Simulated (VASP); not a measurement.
# LaMg3 (Pm-3m) in VASP: single point with r2SCAN

Aim: the single point of LaMg3 with r2SCAN.

Program: VASP 6.6.1. These are calculated values, not measurements. Logs are shortened: lines on timing, memory, paths and dates and some standing lists are left out, and cuts for length are marked.

**1. The cell of the first run**

The structure is cubic, space group Pm-3m (No. 221). Conventional cell: a = 4.826 Å, b = 4.826 Å, c = 4.826 Å, α = 90.00°, β = 90.00°, γ = 90.00°. La (site symmetry m-3m) has 12 Mg at 3.41 Å within 4.5 Å. Within 4.5 Å of Mg (site symmetry 4/mmm) lie 4 La at 3.41 Å and 8 Mg at 3.41 Å.

**2. Single point, r2SCAN**

Input file POSCAR:

```
LaMg3
1.0
    4.8263100000      0.0000000000      0.0000000000
    0.0000000000      4.8263100000      0.0000000000
    0.0000000000      0.0000000000      4.8263100000
La Mg
1 3
Direct
    0.0000000000      0.0000000000      0.0000000000
    0.5000000000      0.5000000000      0.0000000000
    0.5000000000      0.0000000000      0.5000000000
    0.0000000000      0.5000000000      0.5000000000
```

Input file INCAR.step1:

```
SYSTEM = LaMg3
  PREC = Accurate
  ENCUT = 660
  ISMEAR = -1
  SIGMA = 0.1
  LREAL = .False.
  LASPH = .True.
  NELM = 200
  NBANDS = 16
  GGA = PE
  ALGO = Normal
  EDIFF = 1E-5
  LWAVE = .True.
  LCHARG = .False.
  GGA_COMPAT = .False.
  LMAXMIX = 6
```

Input file INCAR.step2:

```
SYSTEM = LaMg3
  PREC = Accurate
  ENCUT = 660
  EDIFF = 1E-6
  ISMEAR = -1
  SIGMA = 0.1
  LREAL = .False.
  LASPH = .True.
  NELM = 200
  ALGO = Normal
  ISIF = 2
  LWAVE = .False.
  LCHARG = .True.
  METAGGA = R2SCAN
  LMIXTAU = .True.
  LELF = .True.
  LVHAR = .True.
  NBANDS = 16
  ISTART = 1
  GGA_COMPAT = .False.
  LMAXMIX = 6
```

Input file KPOINTS:

```
Automatic mesh
0
Gamma
  5 5 5
  0 0 0
```

Potentials or basis: VASP PAW PBE potentials, release 64 (La, Mg).

On the command line:

```
cat potpaw_PBE.64/La/POTCAR potpaw_PBE.64/Mg/POTCAR > POTCAR
cp INCAR.step1 INCAR
mpirun -np 1 vasp_std > vasp.out
cp INCAR.step2 INCAR
mpirun -np 1 vasp_std > vasp.out
```

OUTCAR:

```text
SYSTEM = LaMg3
   PREC = Accurate
   ENCUT = 660
   EDIFF = 1E-6
   ISMEAR = -1
   LREAL = .False.
   LASPH = .True.
   NELM = 200
   ISIF = 2
   METAGGA = R2SCAN
   ISTART = 1

 ion  position               nearest neighbor table
   1  0.000  0.000  0.000-   2 3.41   3 3.41   4 3.41   3 3.41   4 3.41   2 3.41   4 3.41   4 3.41
                             2 3.41   3 3.41   3 3.41   2 3.41
   2  0.500  0.500  0.000-   1 3.41   3 3.41   4 3.41   3 3.41   4 3.41   1 3.41   3 3.41   3 3.41
                             1 3.41   4 3.41   4 3.41   1 3.41
   3  0.500  0.000  0.500-   1 3.41   2 3.41   4 3.41   1 3.41   2 3.41   2 3.41   4 3.41   2 3.41
                             1 3.41   4 3.41   1 3.41   4 3.41
   4  0.000  0.500  0.500-   1 3.41   2 3.41   3 3.41   1 3.41   2 3.41   1 3.41   3 3.41   1 3.41
                             2 3.41   3 3.41   2 3.41   3 3.41

  LATTYP: Found a simple cubic cell.
 ALAT       =     4.8263100000

  Lattice vectors:

 A1 = (   4.8263100000,   0.0000000000,   0.0000000000)
 A2 = (   0.0000000000,   4.8263100000,   0.0000000000)
 A3 = (   0.0000000000,   0.0000000000,   4.8263100000)

Analysis of symmetry for initial positions (statically):
=====================================================================
 Subroutine PRICEL returns:
 Original cell was already a primitive cell.

 Routine SETGRP: Setting up the symmetry group for a
 simple cubic supercell.

 Subroutine GETGRP returns: Found 48 space group operations
 (whereof 48 operations were pure point group operations)
 out of a pool of 48 trial point group operations.

The static configuration has the point symmetry O_h .

Analysis of symmetry for dynamics (positions and initial velocities):
=====================================================================
 Subroutine PRICEL returns:
 Original cell was already a primitive cell.

 Routine SETGRP: Setting up the symmetry group for a
 simple cubic supercell.

 Subroutine GETGRP returns: Found 48 space group operations
 (whereof 48 operations were pure point group operations)
 out of a pool of 48 trial point group operations.

The dynamic configuration has the point symmetry O_h .

 Subroutine INISYM returns: Found 48 space group operations
 (whereof 48 operations are pure point group operations),
 and found     1 'primitive' translations

----------------------------------------------------------------------------------------

                                     Primitive cell

  volume of cell :     112.4205

  direct lattice vectors                    reciprocal lattice vectors
     4.826310000  0.000000000  0.000000000     0.207197631  0.000000000  0.000000000
     0.000000000  4.826310000  0.000000000     0.000000000  0.207197631  0.000000000
     0.000000000  0.000000000  4.826310000     0.000000000  0.000000000  0.207197631

  length of vectors
     4.826310000  4.826310000  4.826310000     0.207197631  0.207197631  0.207197631

  position of ions in fractional coordinates (direct lattice)
     0.000000000  0.000000000  0.000000000
     0.500000000  0.500000000  0.000000000
     0.500000000  0.000000000  0.500000000
     0.000000000  0.500000000  0.500000000

  ion indices of the primitive-cell ions
   primitive index   ion index
                 1           1
                 2           2
                 3           3
                 4           4

----------------------------------------------------------------------------------------

 KPOINTS: Automatic mesh

Automatic generation of k-mesh.
 Grid dimensions read from file:
 generate k-points for:    5    5    5

 Generating k-lattice:

  Cartesian coordinates                     Fractional coordinates (reciprocal lattice)
     0.041439526  0.000000000  0.000000000     0.200000000  0.000000000  0.000000000
     0.000000000  0.041439526  0.000000000     0.000000000  0.200000000  0.000000000
     0.000000000  0.000000000  0.041439526     0.000000000  0.000000000  0.200000000

  Length of vectors
     0.041439526  0.041439526  0.041439526

  Shift w.r.t. Gamma in fractional coordinates (k-lattice)
     0.000000000  0.000000000  0.000000000

 Subroutine IBZKPT returns following result:
 ===========================================

 Found     10 irreducible k-points:

 Following reciprocal coordinates:
            Coordinates               Weight
  0.000000  0.000000  0.000000      1.000000
  0.200000  0.000000  0.000000      6.000000
  0.400000  0.000000  0.000000      6.000000
  0.200000  0.200000  0.000000     12.000000
  0.400000  0.200000  0.000000     24.000000
  0.400000  0.400000  0.000000     12.000000
  0.200000  0.200000  0.200000      8.000000
  0.400000  0.200000  0.200000     24.000000
  0.400000  0.400000  0.200000     24.000000
  0.400000  0.400000  0.400000      8.000000
   k-points           NKPTS =     10   k-points in BZ     NKDIM =     10   number of bands    NBANDS=     16
   number of dos      NEDOS =    301   number of ions     NIONS =      4
   total plane-waves  NPLWV =  64000
   dimension x,y,z NGX =    40 NGY =   40 NGZ =   40
   dimension x,y,z NGXF=    80 NGYF=   80 NGZF=   80
   ions per type =               1   3
   NGX,Y,Z   is equivalent  to a cutoff of  13.78, 13.78, 13.78 a.u.
   NGXF,Y,Z  is equivalent  to a cutoff of  27.56, 27.56, 27.56 a.u.
 SYSTEM =  LaMg3
   PREC   = accura    normal or accurate (medium, high low for compatibility)
   ISTART =      1    job   : 0-new  1-cont  2-samecut
   ICHARG =      0    charge: 1-file 2-atom 10-const
   ISPIN  =      1    spin polarized calculation?
   LNONCOLLINEAR =      F non collinear calculations
   LSORBIT =      F    spin-orbit coupling
   LASPH  =      T    aspherical Exc in radial PAW
   ENCUT  =  660.0 eV  48.51 Ry    6.96 a.u.  10.11 10.11 10.11*2*pi/ulx,y,z
   NELM   =    200;   NELMIN=  2; NELMDL=  0     # of ELM steps
   EDIFF  = 0.1E-05   stopping-criterion for ELM
   LREAL  =      F    real-space projection
   EDIFFG = 0.1E-04   stopping-criterion for IOM
   NSW    =      0    number of steps for IOM
   IBRION =     -1    ionic relax: 0-MD 1-quasi-New 2-CG
   NFREE  =      0    steps in history (QN), initial steepest desc. (CG)
   ISIF   =      2    stress and relaxation
   ISYM   =      2    0-nonsym 1-usesym 2-fastsym
   POTIM  = 0.5000    time-step for ionic-motion
   TEBEG  =    0.0;   TEEND  =   0.0 temperature during run
   PSTRESS=    0.0 pullay stress
   NELECT =      17.0000    total number of electrons
   NUPDOWN=      -1.0000    fix difference up-down
   EMIN   =  10.00;   EMAX   =-10.00  energy-range for DOS
   EFERMI =   0.00;   METHOD = LEGACY
   ISMEAR =    -1;   SIGMA  =   0.10  broadening in eV -4-tet -1-fermi 0-gaus
   EFERMI_NEDOS =   21; number of points for ismear=-14 and -15
   IALGO  =     38    algorithm
   IMIX   =      4    mixing-type and parameters
     AMIX     =   0.40;   BMIX     =  1.00
     AMIX_MAG =   1.60;   BMIX_MAG =  1.00
  volume/ion in A,a.u.               =      28.11       189.66
  Fermi-wavevector in a.u.,A,eV,Ry     =   0.872186  1.648193 10.350073  0.760709
  Thomas-Fermi vector in A             =   1.991400
   LORBIT       =      0    0 simple, 1 ext, 2 COOP (PROOUT), +10 PAW based schemes
   METAGGA = R2SCAN    functional components
   LHFCALC =     F    Hartree Fock is set to
   AEXX    =    0.0000 exact exchange contribution
   IVDW    =     0    specifies the selected vdW correction
   LEPSILON=     F    determine dielectric tensor
   LRPA    =     F    only Hartree local field effects (RPA)
 non-spin polarized calculation
  energy-cutoff  :      660.00
  volume of cell :      112.42
 maximum number of plane-waves:      4385
   NGX = 21   NGY = 21   NGZ = 21

 number of electron      17.0000000 magnetization

 Free energy of the ion-electron system (eV)
  ---------------------------------------------------
  ext. energy  EPLUGINS =         0.00000000
  ---------------------------------------------------
  free energy    TOTEN  =       -42.40157235 eV

  energy without entropy =      -42.27757356  energy(sigma->0) =      -42.33957295

 E-fermi :   3.8206     XC(G=0):  -9.2317

 val. band max:        3.8041445109   @ k =   0.4000   0.4000   0.4000
 cond. band min:       3.8913367799   @ k =   0.4000   0.2000   0.0000
 fundamental gap:      0.0871922690
 Fermi energy:         3.8205942988

 k-point     1 :       0.0000    0.0000    0.0000
  band No.  band energies     occupation
      1     -30.0895      2.00000
      2     -13.3602      2.00000
      3     -13.3602      2.00000
      4     -13.3602      2.00000
      5      -1.9885      2.00000
      6       2.6633      1.99998
[... 8 lines left out ...]
     15       5.9104      0.00000
     16       5.9104      0.00000

 k-point     2 :       0.2000    0.0000    0.0000
  band No.  band energies     occupation
      1     -30.0883      2.00000
      2     -13.3956      2.00000
      3     -13.3574      2.00000
      4     -13.3574      2.00000
      5      -1.6606      2.00000
      6       2.0475      2.00000
[... 8 lines left out ...]
     15       6.1357      0.00000
     16       6.1357      0.00000

 k-point     3 :       0.4000    0.0000    0.0000
  band No.  band energies     occupation
      1     -30.0864      2.00000
      2     -13.4518      2.00000
      3     -13.3527      2.00000
      4     -13.3527      2.00000
      5      -0.7489      2.00000
      6       0.6010      2.00000
[... 8 lines left out ...]
     15       6.1243      0.00000
     16       6.1884      0.00000
[... 96 lines left out ...]
 k-point     9 :       0.4000    0.4000    0.2000
  band No.  band energies     occupation
      1     -30.0824      2.00000
      2     -13.4350      2.00000
      3     -13.4338      2.00000
      4     -13.3769      2.00000
      5       0.2912      2.00000
      6       1.5754      2.00000
[... 8 lines left out ...]
     15       6.1500      0.00000
     16       6.1549      0.00000

 k-point    10 :       0.4000    0.4000    0.4000
  band No.  band energies     occupation
      1     -30.0806      2.00000
      2     -13.4281      2.00000
      3     -13.4264      2.00000
      4     -13.4264      2.00000
      5       0.8523      2.00000
      6       1.6973      2.00000
[... 8 lines left out ...]
     15       6.1678      0.00000
     16       6.1736      0.00000

------------------------ aborting loop because EDIFF is reached ----------------------------------------

  FORCE on cell =-STRESS in cart. coord.  units (eV):
  Direction    XX          YY          ZZ          XY          YZ          ZX
  --------------------------------------------------------------------------------------
  -------------------------------------------------------------------------------------
  Total        0.0875686      0.0875686      0.0875686      0.0000000      0.0000000      0.0000000
  in kB        1.2479969      1.2479969      1.2479969      0.0000000      0.0000000      0.0000000
  external PRESSURE =       1.2479969 kB  Pullay stress =       0.0000000 kB

 VOLUME and BASIS-vectors are now :
 -----------------------------------------------------------------------------
  energy-cutoff  :      660.00
  volume of cell :      112.42
      direct lattice vectors                 reciprocal lattice vectors
     4.826310000  0.000000000  0.000000000     0.207197631  0.000000000  0.000000000
     0.000000000  4.826310000  0.000000000     0.000000000  0.207197631  0.000000000
     0.000000000  0.000000000  4.826310000     0.000000000  0.000000000  0.207197631

 POSITION                                       TOTAL-FORCE (eV/Angst)
 -----------------------------------------------------------------------------------
      0.00000      0.00000      0.00000         0.000000      0.000000      0.000000
      2.41316      2.41316      0.00000         0.000000      0.000000      0.000000
      2.41316      0.00000      2.41316         0.000000      0.000000      0.000000
      0.00000      2.41316      2.41316         0.000000      0.000000      0.000000
 -----------------------------------------------------------------------------------
    total drift:                                0.000000      0.000000     -0.000000

  FREE ENERGIE OF THE ION-ELECTRON SYSTEM (eV)
  ---------------------------------------------------
  free  energy   TOTEN  =       -42.4015723492 eV

  energy  without entropy=      -42.2775735564  energy(sigma->0) =      -42.33957295
```

Wall time 3.7 min (1 thread of Intel Xeon 8481C, shared host); peak memory 0.28 GiB.

Results:

```
Free energy            : -42.4016 eV
Pressure               : 0.1 GPa
Band gap on the k mesh : zero (an odd number of electrons rules out a gap without spin polarisation)
```

Caveat: the PAW data sets were made with another functional, which shifts forces and pressure a little; spin-orbit coupling is left out, which moves the levels of the heavy elements.

The gap in the log of VASP goes by the Fermi energy; the results here count the filled bands.